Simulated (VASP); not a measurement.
# TaRu (P4/mmm) in VASP: single point with r2SCAN

Aim: the single point of TaRu with r2SCAN.

Everything below comes from runs of VASP 6.6.1. Logs are shortened: lines on timing, memory, paths and dates and some standing lists are left out, and cuts for length are marked.

## 1. The cell of the first run

The structure is tetragonal, space group P4/mmm (No. 123). The conventional cell has a = 3.155 Å, b = 3.155 Å, c = 3.206 Å, α = 90.00°, β = 90.00°, γ = 90.00°. Ru (site symmetry 4/mmm) has 8 Ta at 2.75 Å and 6 Ru at 3.15 to 3.21 Å within 3.6 Å. Ta (site symmetry 4/mmm) has 8 Ru at 2.75 Å and 6 Ta at 3.15 to 3.21 Å within 3.6 Å.

## 2. Single point, r2SCAN

POSCAR

```
TaRu
1.0
    3.1550000000      0.0000000000      0.0000000000
    0.0000000000      3.1550000000      0.0000000000
    0.0000000000      0.0000000000      3.2060000000
Ru Ta
1 1
Direct
    0.0000000000      0.0000000000      0.0000000000
    0.5000000000      0.5000000000      0.5000000000
```

INCAR.step1

```
PREC = Accurate ; ENCUT = 550
ISMEAR = -1 ; SIGMA = 0.1
LREAL = F ; LASPH = T
NELM = 120 ; NBANDS = 20
GGA = PE ; ALGO = Normal
EDIFF = 1E-5 ; LWAVE = T
LCHARG = F ; GGA_COMPAT = F
```

INCAR.step2

```
PREC = Accurate ; ENCUT = 550
EDIFF = 1E-6 ; ISMEAR = -1
SIGMA = 0.1 ; LREAL = F
LASPH = T ; NELM = 120
ALGO = Normal ; ISIF = 2
LWAVE = F ; LCHARG = T
METAGGA = R2SCAN ; LMIXTAU = T
LELF = T ; LVHAR = T
NBANDS = 20 ; ISTART = 1
GGA_COMPAT = F
```

KPOINTS

```
regular mesh
0
Gamma
  8 8 8
```

Potentials or basis: VASP PAW PBE potentials, release 64 (Ru_pv, Ta_pv).

Command:

```sh
> cat potpaw_PBE.64/Ru_pv/POTCAR potpaw_PBE.64/Ta_pv/POTCAR > POTCAR
> cp INCAR.step1 INCAR
> mpirun -np 1 vasp_std > vasp.out
> cp INCAR.step2 INCAR
> mpirun -np 1 vasp_std > vasp.out
```

OUTCAR:

```text
PREC = Accurate
   ENCUT = 550
   EDIFF = 1E-6
   ISMEAR = -1
   LREAL = F
   LASPH = T
   NELM = 120
   ISIF = 2
   METAGGA = R2SCAN
   ISTART = 1

 ion  position               nearest neighbor table
   1  0.000  0.000  0.000-   2 2.75   2 2.75   2 2.75   2 2.75   2 2.75   2 2.75   2 2.75   2 2.75

   2  0.500  0.500  0.500-   1 2.75   1 2.75   1 2.75   1 2.75   1 2.75   1 2.75   1 2.75   1 2.75

  LATTYP: Found a simple tetragonal cell.
 ALAT       =     3.1550000000
 C/A-ratio  =     1.0161648177

  Lattice vectors:

 A1 = (   3.1550000000,   0.0000000000,   0.0000000000)
 A2 = (   0.0000000000,   3.1550000000,   0.0000000000)
 A3 = (   0.0000000000,   0.0000000000,   3.2060000000)

Analysis of symmetry for initial positions (statically):
=====================================================================
 Subroutine PRICEL returns:
 Original cell was already a primitive cell.

 Routine SETGRP: Setting up the symmetry group for a
 simple tetragonal supercell.

 Subroutine GETGRP returns: Found 16 space group operations
 (whereof 16 operations were pure point group operations)
 out of a pool of 16 trial point group operations.

The static configuration has the point symmetry D_4h.

Analysis of symmetry for dynamics (positions and initial velocities):
=====================================================================
 Subroutine PRICEL returns:
 Original cell was already a primitive cell.

 Routine SETGRP: Setting up the symmetry group for a
 simple tetragonal supercell.

 Subroutine GETGRP returns: Found 16 space group operations
 (whereof 16 operations were pure point group operations)
 out of a pool of 16 trial point group operations.

The dynamic configuration has the point symmetry D_4h.

 Subroutine INISYM returns: Found 16 space group operations
 (whereof 16 operations are pure point group operations),
 and found     1 'primitive' translations

----------------------------------------------------------------------------------------

                                     Primitive cell

  volume of cell :      31.9126

  direct lattice vectors                    reciprocal lattice vectors
     3.155000000  0.000000000  0.000000000     0.316957211  0.000000000  0.000000000
     0.000000000  3.155000000  0.000000000     0.000000000  0.316957211  0.000000000
     0.000000000  0.000000000  3.206000000     0.000000000  0.000000000  0.311915159

  length of vectors
     3.155000000  3.155000000  3.206000000     0.316957211  0.316957211  0.311915159

  position of ions in fractional coordinates (direct lattice)
     0.000000000  0.000000000  0.000000000
     0.500000000  0.500000000  0.500000000

  ion indices of the primitive-cell ions
   primitive index   ion index
                 1           1
                 2           2

----------------------------------------------------------------------------------------

 KPOINTS: regular mesh

Automatic generation of k-mesh.
 Grid dimensions read from file:
 generate k-points for:    8    8    8

 Generating k-lattice:

  Cartesian coordinates                     Fractional coordinates (reciprocal lattice)
     0.039619651  0.000000000  0.000000000     0.125000000  0.000000000  0.000000000
     0.000000000  0.039619651  0.000000000     0.000000000  0.125000000  0.000000000
     0.000000000  0.000000000  0.038989395     0.000000000  0.000000000  0.125000000

  Length of vectors
     0.039619651  0.039619651  0.038989395

  Shift w.r.t. Gamma in fractional coordinates (k-lattice)
     0.000000000  0.000000000  0.000000000

 Subroutine IBZKPT returns following result:
 ===========================================

 Found     75 irreducible k-points:

 Following reciprocal coordinates:
            Coordinates               Weight
  0.000000  0.000000  0.000000      1.000000
  0.125000  0.000000  0.000000      4.000000
  0.250000  0.000000  0.000000      4.000000
  0.375000  0.000000  0.000000      4.000000
  0.500000  0.000000  0.000000      2.000000
  0.125000  0.125000  0.000000      4.000000
[... 16 lines left out ...]
  0.375000  0.125000  0.125000     16.000000
  0.500000  0.125000  0.125000      8.000000
 [... further k-points ...]
   k-points           NKPTS =     75   k-points in BZ     NKDIM =     75   number of bands    NBANDS=     20
   number of dos      NEDOS =    301   number of ions     NIONS =      2
   total plane-waves  NPLWV =  16128
   dimension x,y,z NGX =    24 NGY =   24 NGZ =   28
   dimension x,y,z NGXF=    48 NGYF=   48 NGZF=   56
   ions per type =               1   1
   NGX,Y,Z   is equivalent  to a cutoff of  12.65, 12.65, 14.52 a.u.
   NGXF,Y,Z  is equivalent  to a cutoff of  25.29, 25.29, 29.04 a.u.
 SYSTEM =  unknown system
   PREC   = accura    normal or accurate (medium, high low for compatibility)
   ISTART =      1    job   : 0-new  1-cont  2-samecut
   ICHARG =      0    charge: 1-file 2-atom 10-const
   ISPIN  =      1    spin polarized calculation?
   LNONCOLLINEAR =      F non collinear calculations
   LSORBIT =      F    spin-orbit coupling
   LASPH  =      T    aspherical Exc in radial PAW
   ENCUT  =  550.0 eV  40.42 Ry    6.36 a.u.   6.03  6.03  6.13*2*pi/ulx,y,z
   NELM   =    120;   NELMIN=  2; NELMDL=  0     # of ELM steps
   EDIFF  = 0.1E-05   stopping-criterion for ELM
   LREAL  =      F    real-space projection
   EDIFFG = 0.1E-04   stopping-criterion for IOM
   NSW    =      0    number of steps for IOM
   IBRION =     -1    ionic relax: 0-MD 1-quasi-New 2-CG
   NFREE  =      0    steps in history (QN), initial steepest desc. (CG)
   ISIF   =      2    stress and relaxation
   ISYM   =      2    0-nonsym 1-usesym 2-fastsym
   POTIM  = 0.5000    time-step for ionic-motion
   TEBEG  =    0.0;   TEEND  =   0.0 temperature during run
   PSTRESS=    0.0 pullay stress
   NELECT =      25.0000    total number of electrons
   NUPDOWN=      -1.0000    fix difference up-down
   EMIN   =  10.00;   EMAX   =-10.00  energy-range for DOS
   EFERMI =   0.00;   METHOD = LEGACY
   ISMEAR =    -1;   SIGMA  =   0.10  broadening in eV -4-tet -1-fermi 0-gaus
   EFERMI_NEDOS =   21; number of points for ismear=-14 and -15
   IALGO  =     38    algorithm
   IMIX   =      4    mixing-type and parameters
     AMIX     =   0.40;   BMIX     =  1.00
     AMIX_MAG =   1.60;   BMIX_MAG =  1.00
  volume/ion in A,a.u.               =      15.96       107.68
  Fermi-wavevector in a.u.,A,eV,Ry     =   1.509156  2.851891 30.987967  2.277551
  Thomas-Fermi vector in A             =   2.619515
   LORBIT       =      0    0 simple, 1 ext, 2 COOP (PROOUT), +10 PAW based schemes
   METAGGA = R2SCAN    functional components
   LHFCALC =     F    Hartree Fock is set to
   AEXX    =    0.0000 exact exchange contribution
   IVDW    =     0    specifies the selected vdW correction
   LEPSILON=     F    determine dielectric tensor
   LRPA    =     F    only Hartree local field effects (RPA)
 non-spin polarized calculation
  energy-cutoff  :      550.00
  volume of cell :       31.91
 maximum number of plane-waves:       950
   NGX = 13   NGY = 13   NGZ = 13

 number of electron      24.9999995 magnetization

 Free energy of the ion-electron system (eV)
  ---------------------------------------------------
  ext. energy  EPLUGINS =         0.00000000
  ---------------------------------------------------
  free energy    TOTEN  =       -74.67479672 eV

  energy without entropy =      -74.58912222  energy(sigma->0) =      -74.63195947

 E-fermi :   9.4497     XC(G=0): -14.4273

 val. band max:        9.4381852873   @ k =   0.5000   0.3750   0.5000
 cond. band min:       9.4542883276   @ k =   0.2500   0.1250   0.0000
 fundamental gap:      0.0161030404
 Fermi energy:         9.4496682592

 k-point     1 :       0.0000    0.0000    0.0000
  band No.  band energies     occupation
      1     -35.2054      2.00000
      2     -35.2054      2.00000
      3     -35.2001      2.00000
      4     -26.9255      2.00000
      5     -26.9026      2.00000
      6     -26.9026      2.00000
[... 12 lines left out ...]
     19      17.9538      0.00000
     20      17.9538      0.00000

 k-point     2 :       0.1250    0.0000    0.0000
  band No.  band energies     occupation
      1     -35.2223      2.00000
      2     -35.2023      2.00000
      3     -35.1968      2.00000
      4     -26.9584      2.00000
      5     -26.9256      2.00000
      6     -26.9024      2.00000
[... 12 lines left out ...]
     19      17.8474      0.00000
     20      18.9661      0.00000

 k-point     3 :       0.2500    0.0000    0.0000
  band No.  band energies     occupation
      1     -35.2627      2.00000
      2     -35.1948      2.00000
      3     -35.1889      2.00000
      4     -27.0912      2.00000
      5     -26.9259      2.00000
      6     -26.9019      2.00000
[... 12 lines left out ...]
     19      17.8474      0.00000
     20      19.4691      0.00000

 k-point     4 :       0.3750    0.0000    0.0000
  band No.  band energies     occupation
      1     -35.3029      2.00000
      2     -35.1873      2.00000
      3     -35.1809      2.00000
      4     -27.2212      2.00000
      5     -26.9263      2.00000
      6     -26.9015      2.00000
[... 12 lines left out ...]
     19      17.8473      0.00000
     20      19.4691      0.00000

 k-point     5 :       0.5000    0.0000    0.0000
  band No.  band energies     occupation
      1     -35.3194      2.00000
      2     -35.1842      2.00000
      3     -35.1776      2.00000
      4     -27.2742      2.00000
      5     -26.9264      2.00000
      6     -26.9013      2.00000
[... 12 lines left out ...]
     19      17.8473      0.00000
     20      19.4690      0.00000
[... 353 lines left out ...]
      6     -26.9457      2.00000
[... 12 lines left out ...]
     19      18.7395      0.00000
     20      19.0112      0.00000

 k-point    22 :       0.2500    0.1250    0.1250
  band No.  band energies     occupation
      1     -35.2620      2.00000
      2     -35.2118      2.00000
      3     -35.2024      2.00000
      4     -27.0809      2.00000
      5     -26.9631      2.00000
      6     -26.9472      2.00000
[... 12 lines left out ...]
     19      17.8474      0.00000
     20      19.4619      0.00000

 k-point    23 :       0.3750    0.1250    0.1250
  band No.  band energies     occupation
      1     -35.3046      2.00000
      2     -35.2065      2.00000
      3     -35.1964      2.00000
      4     -27.2004      2.00000
      5     -26.9599      2.00000
      6     -26.9408      2.00000
[... 12 lines left out ...]
     19      17.8473      0.00000
     20      19.4663      0.00000

 k-point    24 :       0.5000    0.1250    0.1250
  band No.  band energies     occupation
      1     -35.3223      2.00000
      2     -35.2047      2.00000
      3     -35.1935      2.00000
      4     -27.2494      2.00000
      5     -26.9594      2.00000
      6     -26.9373      2.00000
[... 12 lines left out ...]
     19      17.8472      0.00000
     20      19.4666      0.00000

 [... further k-points ...]

------------------------ aborting loop because EDIFF is reached ----------------------------------------

  FORCE on cell =-STRESS in cart. coord.  units (eV):
  Direction    XX          YY          ZZ          XY          YZ          ZX
  --------------------------------------------------------------------------------------
  -------------------------------------------------------------------------------------
  Total       -0.7738226     -0.7738226     -0.0686786      0.0000000      0.0000000     -0.0000000
  in kB      -38.8498869    -38.8498869     -3.4480215      0.0000000      0.0000000     -0.0000000
  external PRESSURE =     -27.0492651 kB  Pullay stress =       0.0000000 kB

 VOLUME and BASIS-vectors are now :
 -----------------------------------------------------------------------------
  energy-cutoff  :      550.00
  volume of cell :       31.91
      direct lattice vectors                 reciprocal lattice vectors
     3.155000000  0.000000000  0.000000000     0.316957211  0.000000000  0.000000000
     0.000000000  3.155000000  0.000000000     0.000000000  0.316957211  0.000000000
     0.000000000  0.000000000  3.206000000     0.000000000  0.000000000  0.311915159

 POSITION                                       TOTAL-FORCE (eV/Angst)
 -----------------------------------------------------------------------------------
      0.00000      0.00000      0.00000         0.000000      0.000000      0.000000
      1.57750      1.57750      1.60300         0.000000      0.000000      0.000000
 -----------------------------------------------------------------------------------
    total drift:                                0.000000      0.000000     -0.000000

  FREE ENERGIE OF THE ION-ELECTRON SYSTEM (eV)
  ---------------------------------------------------
  free  energy   TOTEN  =       -74.6747967154 eV

  energy  without entropy=      -74.5891222215  energy(sigma->0) =      -74.63195947
```

Wall time 1.9 min (1 thread of Intel Xeon (Emerald Rapids), shared host); peak memory 0.19 GiB.

What came out:

```
Free energy            : -74.6748 eV
Pressure               : -2.7 GPa
Band gap on the k mesh : zero (an odd number of electrons rules out a gap without spin polarisation)
```

Caveat: the PAW data sets were made with another functional, which shifts forces and pressure a little; spin-orbit coupling is left out, which moves the levels of the heavy elements.
